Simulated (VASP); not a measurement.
## CsI: cell size against the level of theory

Which functional gives the lattice of CsI as experiment finds it, and is a dearer one worth its cost? The levels: LDA, PBEsol, PBE, r2SCAN, PBE + D3(BJ), r2SCAN + rVV10, RPBE and rev-vdW-DF2. LASPH is on for some levels and off for others; the table marks which. The start is a cell from a database of measured crystal structures.

Method: LDA; plane waves and PAW (Cs_sv, I), in the first sound run; inputs show where later runs differ, in VASP 6.6.1.

## (1) The starting structure

Before any relaxation, the start is as follows. Symmetry: Pm-3m, No. 221, cubic system. The conventional cell has a = 4.567 Å, b = 4.567 Å, c = 4.567 Å, α = 90.00°, β = 90.00°, γ = 90.00°. Cs has 8 I at 3.95 Å nearest. Nearest to I lie 8 Cs at 3.95 Å. Farther neighbours and most contacts between anions are not listed.

As a file:

```cif
data_structure
_symmetry_space_group_name_H-M 'Pm-3m'
_symmetry_Int_Tables_number 221
_cell_length_a 4.5667
_cell_length_b 4.5667
_cell_length_c 4.5667
_cell_angle_alpha 90.000
_cell_angle_beta 90.000
_cell_angle_gamma 90.000
_cell_volume 95.24
loop_
_atom_site_label
_atom_site_type_symbol
_atom_site_symmetry_multiplicity
_atom_site_Wyckoff_symbol
_atom_site_fract_x
_atom_site_fract_y
_atom_site_fract_z
_atom_site_occupancy
Cs1 Cs 1 a 0.00000 0.00000 0.00000 1
I1 I 1 b 0.50000 0.50000 0.50000 1
```

## (2) Relaxation with LDA

Properties are meant for the cell that this level of theory prefers, so cell and atoms are relaxed first (ISIF = 3) until forces and stress are small; EDIFFG sets the threshold. LDA, the lowest rung, knows the local density alone.

INCAR

```
SYSTEM = CsI
PREC = Accurate
ENCUT = 520
EDIFF = 1E-06
NELM = 100
ISMEAR = -1
SIGMA = 0.05
LREAL = .FALSE.
ALGO = Normal
GGA = CA
NBANDS = 14
LORBIT = 11
LWAVE = .FALSE.
LCHARG = .FALSE.
KPAR = 2
IBRION = 2
NSW = 60
ISIF = 3
EDIFFG = -0.01
```

POSCAR

```
CsI
1.0
    4.5667000000      0.0000000000      0.0000000000
    0.0000000000      4.5667000000      0.0000000000
    0.0000000000      0.0000000000      4.5667000000
Cs I
1 1
Direct
    0.0000000000      0.0000000000      0.0000000000
    0.5000000000      0.5000000000      0.5000000000
```

KPOINTS

```
Automatic mesh
0
Gamma
5 5 5
0 0 0
```

The projector-augmented-wave data sets are Cs_sv and I (PBE family, release 64).

On the command line:

```bash
> mpirun -np 2 vasp_std
```

The program printed:

```text
[banner, memory and clock lines left out]
running    2 mpi-ranks, on    1 nodes
 distrk:  each k-point on    1 cores,    2 groups
 distr:  one band on    1 cores,    1 groups

 POSCAR found type information on POSCAR CsI
 POSCAR found :  2 types and       2 ions
|                                                                             |
|               ----> ADVICE to this user running VASP <----                  |
|                                                                             |
|     You enforced a specific xc type in the INCAR file but a different       |
|     [... a line on the potential file left out ...]
|     I HOPE YOU KNOW WHAT YOU ARE DOING!                                     |
|                                                                             |

 LDA part: xc-table for (Slater(with rela. corr.)+CA(PZ))
 , standard interpolation
 POSCAR, INCAR and KPOINTS ok, starting setup
 FFT: planning ... GRIDC
 FFT: planning ... GRID_SOFT
 FFT: planning ... GRID
 WAVECAR not read
 entering main loop
       N       E                     dE             d eps       ncg     rms          rms(c)
DAV:   1     0.859325056520E+02    0.85933E+02   -0.63841E+03   280   0.962E+02
DAV:   2     0.174725569165E+01   -0.84185E+02   -0.77658E+02   398   0.149E+02
DAV:   3    -0.622962139887E+01   -0.79769E+01   -0.79511E+01   352   0.511E+01
DAV:   4    -0.634201446078E+01   -0.11239E+00   -0.11238E+00   344   0.741E+00
DAV:   5    -0.634319242760E+01   -0.11780E-02   -0.11780E-02   360   0.731E-01    0.123E+00
DAV:   6    -0.621905549317E+01    0.12414E+00   -0.10188E-01   340   0.165E+00    0.759E-01
DAV:   7    -0.618791819074E+01    0.31137E-01   -0.75339E-02   340   0.138E+00    0.413E-01
DAV:   8    -0.618707255490E+01    0.84564E-03   -0.81398E-03   346   0.470E-01    0.644E-02
DAV:   9    -0.618688170374E+01    0.19085E-03   -0.46935E-04   346   0.124E-01    0.386E-02
DAV:  10    -0.618690332632E+01   -0.21623E-04   -0.12724E-04   310   0.511E-02    0.295E-02
DAV:  11    -0.618689799667E+01    0.53296E-05   -0.41205E-05   328   0.301E-02    0.920E-03
DAV:  12    -0.618689691420E+01    0.10825E-05   -0.40464E-06   334   0.118E-02    0.203E-03
DAV:  13    -0.618689695265E+01   -0.38444E-07   -0.23173E-07   146   0.277E-03
   1 F= -.61868970E+01 E0= -.61868970E+01  d E =-.618690E+01
 curvature:   0.00 expect dE= 0.000E+00 dE for cont linesearch  0.000E+00
 trial: gam= 0.00000 g(F)=  0.000E+00 g(S)=  0.465E-01 ort = 0.000E+00 (trialstep = 0.100E+01)
 search vector abs. value=  0.465E-01
 bond charge predicted
       N       E                     dE             d eps       ncg     rms          rms(c)
DAV:   1    -0.653722956488E+01   -0.35033E+00   -0.52988E+00   298   0.122E+01    0.246E+00
DAV:   2    -0.628871582065E+01    0.24851E+00   -0.30870E-01   280   0.297E+00    0.109E+00
DAV:   3    -0.622313544295E+01    0.65580E-01   -0.20088E-01   298   0.225E+00    0.569E-01
DAV:   4    -0.622281908276E+01    0.31636E-03   -0.25398E-03   286   0.309E-01    0.534E-01
DAV:   5    -0.622226042536E+01    0.55866E-03   -0.11802E-03   334   0.183E-01    0.844E-02
DAV:   6    -0.622214723256E+01    0.11319E-03   -0.32364E-04   286   0.938E-02    0.923E-02
DAV:   7    -0.622215112844E+01   -0.38959E-05   -0.54077E-05   340   0.383E-02    0.193E-01
DAV:   8    -0.622214520717E+01    0.59213E-05   -0.31468E-06   280   0.112E-02    0.114E-01
DAV:   9    -0.622213915962E+01    0.60475E-05   -0.86605E-06   304   0.171E-02    0.125E-02
DAV:  10    -0.622213918303E+01   -0.23404E-07   -0.16670E-07   140   0.309E-03
   2 F= -.62221392E+01 E0= -.62221392E+01  d E =-.352422E-01
[...]
3 F= -.62311777E+01 E0= -.62311777E+01  d E =-.442807E-01
 curvature:  -0.91 expect dE=-0.783E-04 dE for cont linesearch -0.783E-04
 ZBRENT: extrapolating
 opt :   1.7746  next Energy=    -6.231247 (dE=-0.443E-01)
 bond charge predicted
       N       E                     dE             d eps       ncg     rms          rms(c)
DAV:   1    -0.623277750539E+01   -0.15998E-02   -0.25694E-02   298   0.840E-01    0.172E-01
DAV:   2    -0.623157172041E+01    0.12058E-02   -0.15204E-03   280   0.210E-01    0.762E-02
DAV:   3    -0.623124826717E+01    0.32345E-03   -0.97524E-04   298   0.159E-01    0.390E-02
DAV:   4    -0.623124696478E+01    0.13024E-05   -0.11905E-05   298   0.212E-02    0.376E-02
DAV:   5    -0.623124421980E+01    0.27450E-05   -0.60459E-06   322   0.133E-02    0.109E-02
DAV:   6    -0.623124367229E+01    0.54751E-06   -0.12089E-06   140   0.604E-03
   4 F= -.62312437E+01 E0= -.62312437E+01  d E =-.443467E-01
 curvature:  -0.80 expect dE=-0.109E-05 dE for cont linesearch -0.109E-05
 trial: gam= 0.00000 g(F)=  0.389E-66 g(S)=  0.136E-05 ort =-0.252E-03 (trialstep = 0.115E+01)
 search vector abs. value=  0.136E-05
 reached required accuracy - stopping structural energy minimisation
```

The job ended after 24 s (2 MPI ranks of Intel Xeon Platinum 8488C (Sapphire Rapids), shared host; peak memory 0.34 GiB; 38 s of CPU time).

The logs omit lines about the potential files and the build; timing stands in the text.

From OUTCAR (step 2):

```text
ion  position               nearest neighbor table
   1  0.000  0.000  0.000-
   2  0.500  0.500  0.500-

  LATTYP: Found a simple cubic cell.
 ALAT       =     4.5667000000

 Subroutine GETGRP returns: Found 48 space group operations
 (whereof 48 operations were pure point group operations)

The static configuration has the point symmetry O_h .

 Found     10 irreducible k-points:

   k-points           NKPTS =     10   k-points in BZ     NKDIM =     10   number of bands    NBANDS=     14

   dimension x,y,z NGX =    36 NGY =   36 NGZ =   36
   dimension x,y,z NGXF=    72 NGYF=   72 NGZF=   72

   ENCUT  =  520.0 eV  38.22 Ry    6.18 a.u.   8.49  8.49  8.49*2*pi/ulx,y,z

   NELECT =      16.0000    total number of electrons

 k-points in reciprocal lattice and weights: Automatic mesh
   0.00000000  0.00000000  0.00000000       0.008
   0.20000000  0.00000000  0.00000000       0.048
   0.40000000  0.00000000  0.00000000       0.048
   0.20000000  0.20000000  0.00000000       0.096
   0.40000000  0.20000000  0.00000000       0.192
   0.40000000  0.40000000  0.00000000       0.096
   0.20000000  0.20000000  0.20000000       0.064
   0.40000000  0.20000000  0.20000000       0.192
   0.40000000  0.40000000  0.20000000       0.192
   0.40000000  0.40000000  0.40000000       0.064

 average (electrostatic) potential at core
       1 -48.3172       2 -92.4909

 E-fermi :   2.3010

 k-point     1 :       0.0000    0.0000    0.0000
  band No.  band energies     occupation
    ...
      4      -5.6882      2.00000
      5      -5.6882      2.00000
      6       1.1613      2.00000
      7       1.1613      2.00000
      8       1.1613      2.00000
      9       4.9913      0.00000
     10       4.9913      0.00000
     11       5.1476      0.00000
     12       9.1228      0.00000
     13       9.1228      0.00000
    ...

 k-point     2 :       0.2000    0.0000    0.0000
  band No.  band energies     occupation
    ...
      4      -5.6533      2.00000
      5      -5.6533      2.00000
      6       0.3657      2.00000
      7       1.0735      2.00000
      8       1.0735      2.00000
      9       5.2514      0.00000
     10       5.8264      0.00000
     11       6.2436      0.00000
     12       9.0090      0.00000
     13       9.0090      0.00000
    ...

 k-point     3 :       0.4000    0.0000    0.0000
  band No.  band energies     occupation
    ...
      4      -5.5951      2.00000
      5      -5.5951      2.00000
      6      -0.5449      2.00000
      7       0.9261      2.00000
      8       0.9261      2.00000
      9       5.9165      0.00000
     10       7.5298      0.00000
     11       7.9162      0.00000
     12       8.1384      0.00000
     13       9.2120      0.00000
    ...

  Total        0.0043395      0.0043395      0.0043395      0.0000000      0.0000000     -0.0000000
  in kB        0.0810690      0.0810690      0.0810690      0.0000000      0.0000000     -0.0000000
  external PRESSURE =       0.0810690 kB  Pullay stress =       0.0000000 kB

  energy-cutoff  :      520.00
  volume of cell :       85.76
      direct lattice vectors                 reciprocal lattice vectors
     4.409946111 -0.000000000 -0.000000000     0.226760141  0.000000000 -0.000000000
    -0.000000000  4.409946111  0.000000000     0.000000000  0.226760141  0.000000000
     0.000000000 -0.000000000  4.409946111     0.000000000 -0.000000000  0.226760141

 POSITION                                       TOTAL-FORCE (eV/Angst)
 -----------------------------------------------------------------------------------
      0.00000      0.00000      0.00000         0.000000     -0.000000      0.000000
      2.20497      2.20497      2.20497        -0.000000      0.000000      0.000000
 -----------------------------------------------------------------------------------
    total drift:                               -0.000000      0.000000      0.000000

  FREE ENERGIE OF THE ION-ELECTRON SYSTEM (eV)
  ---------------------------------------------------
  free  energy   TOTEN  =        -6.2312436723 eV

  energy  without entropy=       -6.2312436722  energy(sigma->0) =       -6.23124367

 reached required accuracy - stopping structural energy minimisation

 total charge
# of ion       s       p       d       tot
------------------------------------------
    1        1.886   4.655   0.041   6.582
    2        1.499   2.821   0.003   4.323
--------------------------------------------------
tot          3.385   7.476   0.044  10.905

[... 3 further parts left out ...]
```

CONTCAR:

```
CsI
   1.00000000000000
     4.4099461107444782   -0.0000000000000000   -0.0000000000000000
    -0.0000000000000000    4.4099461107444782    0.0000000000000000
     0.0000000000000000   -0.0000000000000000    4.4099461107444782
  Cs              I
     1     1
Direct
     0.0000000000000000    0.0000000000000000    0.0000000000000000
     0.5000000000000000    0.5000000000000000    0.5000000000000000
```

The gap is read on the k-mesh alone, so it is an upper bound where the band edges lie off the mesh. The PAW data sets were made with PBE, though LDA sets exist; this is a small mismatch. After so large a change of volume the plane waves of the start cell no longer fit, so the final stress carries a basis-set error. The run keeps the 48 symmetry operations of its start, so it cannot find a distortion of lower symmetry.

Step by step:

| step | energy less that of the first step (eV) | largest force (eV/Å) | pressure (GPa) | volume (Å³) |
| --- | --- | --- | --- | --- |
| 1 | 0.0000 | 0.0000 | -1.35 | 95.24 |
| 2 | -0.0352 | 0.0000 | -0.69 | 89.82 |
| 3 | -0.0443 | 0.0000 | -0.06 | 86.12 |
| 4 | -0.0443 | 0.0000 | 0.01 | 85.76 |

| conventional cell, symmetrised | before | after | change |
| --- | --- | --- | --- |
| a (Å) | 4.567 | 4.410 | -3.4 % |
| b (Å) | 4.567 | 4.410 | -3.4 % |
| c (Å) | 4.567 | 4.410 | -3.4 % |
| volume (Å³/atom) | 47.62 | 42.88 | -9.9 % |

The relaxed structure:

```
Cs I
1.0
     4.40995    0.00000    0.00000
     0.00000    4.40995    0.00000
     0.00000    0.00000    4.40995
Cs I
1 1
Direct
  0.00000 0.00000 0.00000
  0.50000 0.50000 0.50000
```

This step gave:

```yaml
electrons: 16
bands: 14
irreducible_k_points: 10
symmetry_operations: 48
free_energy_toten: -6.231 eV
fermi_energy: 2.301 eV
pressure: 0.008107 GPa
metallic: no
valence_top_at_k: 0.4, 0.4, 0
conduction_bottom_at_k: 0, 0, 0
least_direct_gap_at_k: 0, 0, 0
scf_cycles_over_all_ionic_steps: 39
gap_on_the_k_mesh: 3.829 eV
least_direct_gap_on_the_k_mesh: 3.83 eV
```

It ends with forces that vanish by symmetry and a pressure of 0.01 GPa. The volume lies -9.9 % from that of the database's start, which holds the thermal and zero-point expansion of its experiment. LDA is known to overbind. The conventional cell has a = 4.410 Å.

(Part 1 of 3 ends here.)

[Lines on the potential files, build, host, timing and source positions are cut from VASP's logs without a mark.]

[Logs are printed without paths, hosts, clocks, repeated set-up lines and the standing remarks that a program may print on its own settings, such as how far it seeks lower states.]

[Hosts, paths, dates, database ids (printed as entryN), source tags and the programs' standing remarks are cut or masked in the printed files.]

[A measured line is paired with the nearest computed mode of its activity, which favours agreement.]

[In band tables of VASP the shares of atoms and orbitals are scaled to a sum of 1 inside the atoms' spheres.]
